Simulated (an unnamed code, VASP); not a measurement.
# KTaO3 in two plane-wave programs

Wanted: the spread between two codes on one cell, functional and k mesh.

Calculated with the unnamed code; plane waves, with VASP 6.6.1 beside it; zone-centre phonons at LDA.

## Step 1: Starting point

The structure is cubic, space group Pm-3m (No. 221). Conventional cell: a = 3.960 Å, b = 3.960 Å, c = 3.960 Å, α = 90.00°, β = 90.00°, γ = 90.00°. Ta has 6 O at 1.98 Å nearest. Nearest to K lie 12 O at 2.80 Å. Nearest to O lie 2 Ta at 1.98 Å and 4 K at 2.80 Å. Farther neighbours and most contacts between anions are not listed.

Structure file:

```cif
data_structure
_symmetry_space_group_name_H-M 'P 1'
_symmetry_Int_Tables_number 1
_cell_length_a 3.9600
_cell_length_b 3.9600
_cell_length_c 3.9600
_cell_angle_alpha 90.000
_cell_angle_beta 90.000
_cell_angle_gamma 90.000
_cell_volume 62.10
loop_
_atom_site_label
_atom_site_type_symbol
_atom_site_fract_x
_atom_site_fract_y
_atom_site_fract_z
_atom_site_occupancy
Ta1 Ta 0.00000 0.00000 0.00000 1
K2 K 0.50000 0.50000 0.50000 1
O3 O 0.00000 0.00000 0.50000 1
O4 O 0.00000 0.50000 0.00000 1
O5 O 0.50000 0.00000 0.00000 1
```

## Step 2: VASP: zone-centre phonons, LDA

Second derivatives magnify differences that forces hide, and they need a tight electronic threshold.

Lines of VASP's logs that name or quote its potential files are left out.

Input file INCAR:

```
SYSTEM = KTaO3
PREC = Accurate
ENCUT = 520
EDIFF = 1E-08
NELM = 100
ISMEAR = 0
SIGMA = 0.03
LREAL = .FALSE.
ALGO = Normal
GGA = CA
NBANDS = 25
LORBIT = 11
LWAVE = .FALSE.
LCHARG = .FALSE.
KPAR = 4
IBRION = 8
LEPSILON = .TRUE.
ISIF = 2
```

Input file POSCAR:

```
KTaO3
1.0
    3.9600151627      0.0000000000      0.0000000000
    0.0000000000      3.9600151627      0.0000000000
    0.0000000000      0.0000000000      3.9600151627
Ta K O
1 1 3
Direct
    0.0000000000      0.0000000000      0.0000000000
    0.5000000000      0.5000000000      0.5000000000
    0.0000000000      0.0000000000      0.5000000000
    0.0000000000      0.5000000000      0.0000000000
    0.5000000000      0.0000000000      0.0000000000
```

Input file KPOINTS:

```
Automatic mesh
0
Gamma
6 6 6
0 0 0
```

Potentials, in the order of the species: Ta_pv, K_sv and O (LDA family, release 64).

Started as:

```console
mpirun -np 4 vasp_std
```

Numbers of over 12 decimals in the logs are rounded to 6 here.

Output:

```text
[banner, memory and clock lines left out]
running    4 mpi-ranks, on    1 nodes
 distrk:  each k-point on    1 cores,    4 groups
 distr:  one band on    1 cores,    1 groups

 POSCAR found type information on POSCAR TaK O
 POSCAR found :  3 types and       5 ions
 LDA part: xc-table for (Slater(with rela. corr.)+CA(PZ))
 , standard interpolation
 POSCAR, INCAR and KPOINTS ok, starting setup
 FFT: planning ... GRIDC
 FFT: planning ... GRID_SOFT
 FFT: planning ... GRID
 WAVECAR not read
 entering main loop
       N       E                     dE             d eps       ncg     rms          rms(c)
DAV:   1     0.329903009911E+03    0.32990E+03   -0.20905E+04  1000   0.154E+03
DAV:   2    -0.333987711151E+02   -0.36330E+03   -0.35355E+03  1172   0.441E+02
DAV:   3    -0.528017773739E+02   -0.19403E+02   -0.19340E+02  1479   0.982E+01
DAV:   4    -0.533026879579E+02   -0.50091E+00   -0.49990E+00  1607   0.114E+01
DAV:   5    -0.533069369031E+02   -0.42489E-02   -0.42475E-02  1373   0.958E-01    0.353E+01
DAV:   6    -0.453861980767E+02    0.79207E+01   -0.38385E+01  1250   0.424E+01    0.142E+01
DAV:   7    -0.451581914790E+02    0.22801E+00   -0.22414E+00  1330   0.963E+00    0.936E+00
DAV:   8    -0.450686549907E+02    0.89536E-01   -0.35895E-01  1276   0.499E+00    0.180E+00
DAV:   9    -0.450590687168E+02    0.95863E-02   -0.28386E-02  1288   0.130E+00    0.238E-01
DAV:  10    -0.450579419163E+02    0.11268E-02   -0.92886E-03  1363   0.656E-01    0.960E-02
DAV:  11    -0.450578784422E+02    0.63474E-04   -0.79178E-04  1386   0.193E-01    0.310E-02
DAV:  12    -0.450578802803E+02   -0.18381E-05   -0.27636E-05  1491   0.402E-02    0.667E-03
DAV:  13    -0.450578797954E+02    0.48482E-06   -0.25583E-06  1286   0.121E-02    0.376E-03
DAV:  14    -0.450578797663E+02    0.29157E-07   -0.23566E-07  1458   0.344E-03    0.103E-03
DAV:  15    -0.450578797648E+02    0.15070E-08   -0.19178E-08  1062   0.124E-03
   1 F= -.45057880E+02 E0= -.45057880E+02  d E =-.246717E-33
 Linear response reoptimize wavefunctions to high precision
DAV:   1    -0.450578797649E+02   -0.90949E-10   -0.45820E-09  1083   0.607E-04
DAV:   2    -0.450578797649E+02   -0.38199E-10   -0.55457E-10   827   0.172E-04
 Linear response G [H, r] |phi>, progress :
  Direction:   1
       N       E                     dE             d eps       ncg     rms
RMM:   1    -0.135016075676E+03   -0.13502E+03    0.71308E+02  1701   0.195E+02
RMM:   2    -0.129259788001E+03    0.57563E+01   -0.31110E+01  1675   0.347E+01
RMM:   3    -0.129785499729E+03   -0.52571E+00   -0.41645E+00  1973   0.741E+00
RMM:   4    -0.129853937947E+03   -0.68438E-01   -0.75798E-01  2164   0.236E+00
RMM:   5    -0.129870225061E+03   -0.16287E-01   -0.20099E-01  2267   0.106E+00
RMM:   6    -0.129876417146E+03   -0.61921E-02   -0.74906E-02  2339   0.531E-01
RMM:   7    -0.129878721567E+03   -0.23044E-02   -0.13356E-02  2375   0.301E-01
RMM:   8    -0.129878433842E+03    0.28772E-03   -0.68595E-03  2407   0.189E-01
RMM:   9    -0.129877914695E+03    0.51915E-03    0.24840E-02  2380   0.130E-01
RMM:  10    -0.129878274719E+03   -0.36002E-03   -0.80058E-03  2321   0.972E-02
RMM:  11    -0.129877766502E+03    0.50822E-03   -0.10647E-02  2260   0.769E-02
RMM:  12    -0.129877284054E+03    0.48245E-03    0.83922E-03  2223   0.646E-02
RMM:  13    -0.129877121671E+03    0.16238E-03    0.87004E-03  2202   0.573E-02
RMM:  14    -0.129876861332E+03    0.26034E-03    0.45685E-03  2215   0.530E-02
RMM:  15    -0.129877106021E+03   -0.24469E-03    0.12332E-02  2222   0.502E-02
RMM:  16    -0.129876993267E+03    0.11275E-03   -0.52725E-03  2235   0.485E-02
RMM:  17    -0.129877146367E+03   -0.15310E-03    0.13658E-02  2242   0.475E-02
RMM:  18    -0.129877034763E+03    0.11160E-03   -0.92764E-03  2252   0.467E-02
 Linear response G [H, r] |phi>, progress :
  Direction:   2
       N       E                     dE             d eps       ncg     rms
RMM:   1    -0.147741852208E+03   -0.14774E+03    0.55564E+02  1682   0.195E+02
RMM:   2    -0.148126912227E+03   -0.38506E+00   -0.34088E+01  1614   0.372E+01
RMM:   3    -0.148708816080E+03   -0.58190E+00   -0.46284E+00  2007   0.857E+00
RMM:   4    -0.148833878347E+03   -0.12506E+00   -0.79596E-01  2207   0.284E+00
RMM:   5    -0.148875188505E+03   -0.41310E-01   -0.15588E-01  2328   0.127E+00
RMM:   6    -0.148888371077E+03   -0.13183E-01   -0.40028E-02  2339   0.629E-01
RMM:   7    -0.148892070439E+03   -0.36994E-02   -0.66206E-03  2418   0.361E-01
RMM:   8    -0.148893322245E+03   -0.12518E-02    0.61524E-03  2429   0.222E-01
RMM:   9    -0.148893851966E+03   -0.52972E-03   -0.33908E-02  2407   0.156E-01
RMM:  10    -0.148894393922E+03   -0.54196E-03    0.24743E-03  2369   0.115E-01
RMM:  11    -0.148894581854E+03   -0.18793E-03    0.57814E-03  2306   0.932E-02
RMM:  12    -0.148895018436E+03   -0.43658E-03   -0.91704E-03  2263   0.792E-02
RMM:  13    -0.148895240171E+03   -0.22173E-03   -0.50000E-03  2249   0.709E-02
[...]
RMM:  23    -0.822328934314E+00   -0.72405E-06   -0.45136E-06  3934   0.272E-03    0.105E-04
 change of polarisation eV/A/(eV/A) component  3 :    -0.126    -0.236     1.581
 dielectric tensor                  component  3 :    -0.366    -0.689     5.608
 Linear response DOF=           4
 Linear response progress:
  Degree of freedom:   1/  4
[...]
RMM:   7    -0.306897437159E+00   -0.99242E-05   -0.20757E-05  4198   0.969E-03    0.153E-03
RMM:   8    -0.306895292686E+00    0.21445E-05   -0.11048E-05  4402   0.513E-03    0.916E-04
RMM:   9    -0.306892420036E+00    0.28727E-05    0.50146E-07  4350   0.324E-03    0.764E-04
RMM:  10    -0.306887602052E+00    0.48180E-05   -0.32270E-06  4308   0.239E-03    0.800E-05
RMM:  11    -0.306886886174E+00    0.71588E-06   -0.10627E-07  4479   0.180E-03    0.860E-05
RMM:  12    -0.306886426164E+00    0.46001E-06   -0.37680E-06  4578   0.152E-03    0.667E-05
RMM:  13    -0.306885463222E+00    0.96294E-06    0.16152E-07  4542   0.138E-03    0.575E-05
RMM:  14    -0.306885978844E+00   -0.51562E-06   -0.11596E-06  4593   0.129E-03    0.584E-05
RMM:  15    -0.306885559446E+00    0.41940E-06    0.66491E-07  4635   0.124E-03    0.717E-06
RMM:  16    -0.306885539381E+00    0.20064E-07   -0.60361E-07  4704   0.121E-03    0.871E-06
RMM:  17    -0.306885468402E+00    0.70980E-07    0.10203E-06  4712   0.119E-03    0.733E-06
RMM:  18    -0.306885325776E+00    0.14263E-06   -0.85180E-07  4734   0.118E-03    0.103E-05
RMM:  19    -0.306885405857E+00   -0.80082E-07   -0.46087E-08  4626   0.117E-03    0.107E-05
RMM:  20    -0.306885436261E+00   -0.30404E-07   -0.75583E-07  4544   0.117E-03    0.104E-05
RMM:  21    -0.306885357739E+00    0.78522E-07   -0.47680E-07  4501   0.117E-03    0.123E-05
 first order change of Fermi-energy  -0.64592E-02
 force on displaced ion       2 direction 1 :  -3.940  -0.000   0.000
 Born effective charge ion    2 direction 1 :   1.153   0.000   0.000
 Linear response progress:
  Degree of freedom:   3/  4
       N       E                     dE             d eps       ncg     rms          rms(c)
RMM:   1    -0.365554821008E+00   -0.36555E+00    0.22681E-01  6194   0.264E+00
RMM:   2    -0.359992228753E+00    0.55626E-02   -0.11190E-02  5398   0.458E-01    0.117E-01
RMM:   3    -0.361186814541E+00   -0.11946E-02   -0.20251E-03  5374   0.156E-01    0.578E-02
RMM:   4    -0.362616237419E+00   -0.14294E-02   -0.57563E-04  5361   0.106E-01    0.144E-02
RMM:   5    -0.362681613358E+00   -0.65376E-04   -0.74899E-05  6250   0.305E-02    0.422E-03
RMM:   6    -0.362692179045E+00   -0.10566E-04   -0.14009E-05  6961   0.104E-02    0.236E-03
RMM:   7    -0.362690096053E+00    0.20830E-05   -0.41301E-06  6756   0.518E-03    0.733E-04
RMM:   8    -0.362689474451E+00    0.62160E-06   -0.16773E-06  7203   0.294E-03    0.343E-04
RMM:   9    -0.362691064444E+00   -0.15900E-05   -0.17745E-06  7202   0.192E-03    0.166E-04
RMM:  10    -0.362690486577E+00    0.57787E-06   -0.26216E-07  7320   0.149E-03    0.581E-05
RMM:  11    -0.362690491554E+00   -0.49768E-08   -0.36474E-07  7453   0.126E-03    0.527E-05
RMM:  12    -0.362690551369E+00   -0.59815E-07   -0.10060E-06  7504   0.114E-03    0.172E-05
RMM:  13    -0.362690574530E+00   -0.23161E-07   -0.25630E-07  7567   0.106E-03    0.125E-05
RMM:  14    -0.362690579900E+00   -0.53703E-08   -0.90381E-07  7516   0.101E-03    0.111E-05
RMM:  15    -0.362690593046E+00   -0.13146E-07   -0.10842E-06  7481   0.983E-04    0.586E-06
RMM:  16    -0.362690553231E+00    0.39815E-07   -0.48710E-07  7435   0.962E-04    0.540E-06
RMM:  17    -0.362690538306E+00    0.14925E-07   -0.47569E-07  7411   0.950E-04    0.906E-06
RMM:  18    -0.362690576398E+00   -0.38092E-07   -0.81026E-07  7452   0.942E-04    0.137E-05
RMM:  19    -0.362690580775E+00   -0.43766E-08   -0.82109E-07  7256   0.937E-04    0.141E-05
RMM:  20    -0.362690523793E+00    0.56982E-07   -0.67783E-07  7224   0.934E-04    0.148E-05
RMM:  21    -0.362690555752E+00   -0.31959E-07   -0.57730E-07  7295   0.931E-04    0.123E-05
RMM:  22    -0.362690565586E+00   -0.98342E-08   -0.60327E-07  7298   0.930E-04    0.118E-05
RMM:  23    -0.362690614130E+00   -0.48544E-07   -0.99510E-07  7369   0.928E-04    0.112E-05
RMM:  24    -0.362690578711E+00    0.35419E-07   -0.86749E-07  7286   0.928E-04    0.112E-05
 first order change of Fermi-energy  -0.59676E-01
 force on displaced ion       3 direction 1 :  -4.269   0.000   0.000
 Born effective charge ion    3 direction 1 :  -1.713   0.000   0.000
 Linear response progress:
  Degree of freedom:   4/  4
       N       E                     dE             d eps       ncg     rms          rms(c)
RMM:   1    -0.378498249111E+00   -0.37850E+00    0.29872E-01  3898   0.288E+00
RMM:   2    -0.369369673024E+00    0.91286E-02   -0.11951E-02  3362   0.527E-01    0.202E-01
RMM:   3    -0.370531983162E+00   -0.11623E-02   -0.35669E-03  3195   0.246E-01    0.110E-01
RMM:   4    -0.372279919972E+00   -0.17479E-02   -0.11970E-03  3344   0.152E-01    0.376E-02
RMM:   5    -0.372632352507E+00   -0.35243E-03   -0.12416E-04  3656   0.493E-02    0.555E-03
RMM:   6    -0.372642212152E+00   -0.98596E-05   -0.24205E-05  3967   0.142E-02    0.368E-03
RMM:   7    -0.372618120839E+00    0.24091E-04   -0.56678E-06  3744   0.753E-03    0.917E-04
RMM:   8    -0.372628278052E+00   -0.10157E-04   -0.22444E-06  4042   0.385E-03    0.257E-04
RMM:   9    -0.372628457230E+00   -0.17918E-06   -0.55650E-06  4414   0.222E-03    0.143E-04
RMM:  10    -0.372628511840E+00   -0.54610E-07    0.14743E-06  4412   0.161E-03    0.423E-05
RMM:  11    -0.372627916072E+00    0.59577E-06   -0.54420E-07  4423   0.134E-03    0.259E-05
RMM:  12    -0.372628051951E+00   -0.13588E-06   -0.32090E-07  4617   0.119E-03    0.153E-05
RMM:  13    -0.372628024782E+00    0.27169E-07   -0.36496E-07  4532   0.111E-03    0.853E-06
RMM:  14    -0.372628049961E+00   -0.25179E-07   -0.14684E-07  4554   0.106E-03    0.484E-06
RMM:  15    -0.372628040116E+00    0.98451E-08   -0.28448E-07  4575   0.103E-03    0.428E-06
RMM:  16    -0.372628041023E+00   -0.90662E-09   -0.55393E-07  4580   0.101E-03    0.154E-06
RMM:  17    -0.372628008355E+00    0.32667E-07    0.51047E-07  4481   0.100E-03    0.266E-06
RMM:  18    -0.372628002747E+00    0.56085E-08   -0.66766E-07  4392   0.994E-04    0.177E-06
RMM:  19    -0.372628015117E+00   -0.12370E-07   -0.16956E-07  4367   0.991E-04    0.277E-06
RMM:  20    -0.372628015420E+00   -0.30392E-09   -0.55436E-07  4361   0.988E-04    0.286E-06
RMM:  21    -0.372628068906E+00   -0.53486E-07   -0.24953E-07  4484   0.987E-04    0.278E-06
RMM:  22    -0.372628028027E+00    0.40880E-07   -0.62355E-07  4424   0.985E-04    0.304E-06
 first order change of Fermi-energy   0.44398E-01
 force on displaced ion       3 direction 3 :  -0.000  -0.000 -13.823
 Born effective charge ion    3 direction 3 :   0.000   0.000  -6.606
 Born effective charges drift removed
 Linear response finished
```

[end of part 1 of 3]

[Lines on the potential files, build, host, timing and source positions are cut from VASP's logs without a mark.]

[Logs are printed without paths, hosts, clocks, repeated set-up lines and the standing remarks that a program may print on its own settings, such as how far it seeks lower states.]

[Hosts, paths, dates, database ids (printed as entryN), source tags and the programs' standing remarks are cut or masked in the printed files.]
